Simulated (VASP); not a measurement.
## GaP: quasiparticle gap against response cutoff ENCUTGW, fitted and tested on a withheld row

System: GaP, 1 Ga and 1 P in the cell, space group F-43m. Cell as run: a = 3.854, b = 3.854, c = 3.854 Å, angles 60.0, 60.0, 60.0°, 2 atoms. From the study “GaP: GW quasiparticle gap”.

Method: GW series: G0W0 on PBE; plane waves and PAW (VASP 6.6.1). In Ga_d_GW the d shell is in the valence without all the semicore s and p states of the same shell; those stay frozen in the core, and how far that moves the GW gap wasn't tested here. Spin-orbit coupling is left out; with Ga in the cell it can split or shift band edges, by an amount that depends on which atoms form them and isn't tested here.

G0W0 on a 4x4x4 mesh.

The table, with one value held back:

```csv
response cutoff ENCUTGW (eV),quasiparticle gap (eV)
80,1.9678
100,2.0271
120,2.0735
145,2.1157
170,2.1436
200,2.1658
230,?
260,2.1930
```

Q: Fit the rows given and predict the quasiparticle gap at response cutoff ENCUTGW = 230 eV.

**Law.** When bands and response cutoff rise together, quasiparticle energies approach their limit as one over the number of plane waves, that is as E^(−3/2); the lowest cutoffs, under 100 eV, are left out. In symbols, E_g = c0 + c1 w, w = 10³ E^(−3/2), with quasiparticle gap in eV.

**Fit.** Least squares on 6 rows: the means are 0.562783 for w and 2.11978 for the value; the sums about the means are Sxx = 0.391819 and Sxy = -0.0857524. So c1 = Sxy/Sxx = -0.218857 and c0 = 2.11978 − c1 × 0.562783 = 2.24295.

```csv
response cutoff ENCUTGW (eV),w,computed,fit,computed − fit
100,1,2.0271,2.02409,0.00301
120,0.76073,2.0735,2.07646,-0.00296
145,0.57273,2.1157,2.11760,-0.00190
170,0.45116,2.1436,2.14421,-0.00061
200,0.35355,2.1658,2.16557,0.00023
260,0.23853,2.1930,2.19075,0.00225
```

The intercept, 2.243 eV, is the gap at a complete basis on this mesh, +50 meV from the dearest run.

**Prediction.** At response cutoff ENCUTGW = 230 eV, w = 0.28669, so the law predicts 2.18021 eV. The computed value is 2.1854 eV, 0.00519 above the prediction (0.2 % of it). The row lies between fitted rows, so this is an interpolation. The miss is 2.5 times the rms residual of the fit, 0.00212.

Wall times in the study that this comes from, which may hold more runs than are used here (VASP, PBE, GaP, 2 atoms, k-mesh 4×4×4, cutoff 430 eV), all on 8 MPI ranks of Intel Xeon 6975P-C (Granite Rapids), shared host:

| run | bands | screening cutoff | runs | wall time |
| --- | --- | --- | --- | --- |
| SCF and bands | – | – | 1 | 5.2 s |
| empty bands | – | – | 8 | 2.4 to 3.6 s each |
| G0W0 | 72 | 80 eV | 1 | 7.6 s |
| G0W0 | 96 | 100 eV | 1 | 10 s |
| G0W0 | 128 | 120 eV | 1 | 12 s |
| G0W0 | 168 | 145 eV | 1 | 16 s |
| G0W0 | 208 | 170 eV | 1 | 19 s |
| G0W0 | 264 | 200 eV | 1 | 30 s |
| G0W0 | 328 | 230 eV | 1 | 45 s |
| G0W0 | 392 | 260 eV | 1 | 72 s |

Each time is that of one step. Some steps read the files of earlier runs, which need not all be listed here.

[Lines on the potential files, build, host, timing and source positions are cut from VASP's logs without a mark.]

[Logs are printed without paths, hosts, clocks, repeated set-up lines and the standing remarks that a program may print on its own settings, such as how far it seeks lower states.]

[Hosts, paths, dates, database ids (printed as entryN), source tags and the programs' standing remarks are cut or masked in the printed files.]

[Pressures printed for these runs are not shown converged in the cutoff: they can be off by several GPa and have the wrong sign.]

[In band tables of VASP the shares of atoms and orbitals are scaled to a sum of 1 inside the atoms' spheres.]
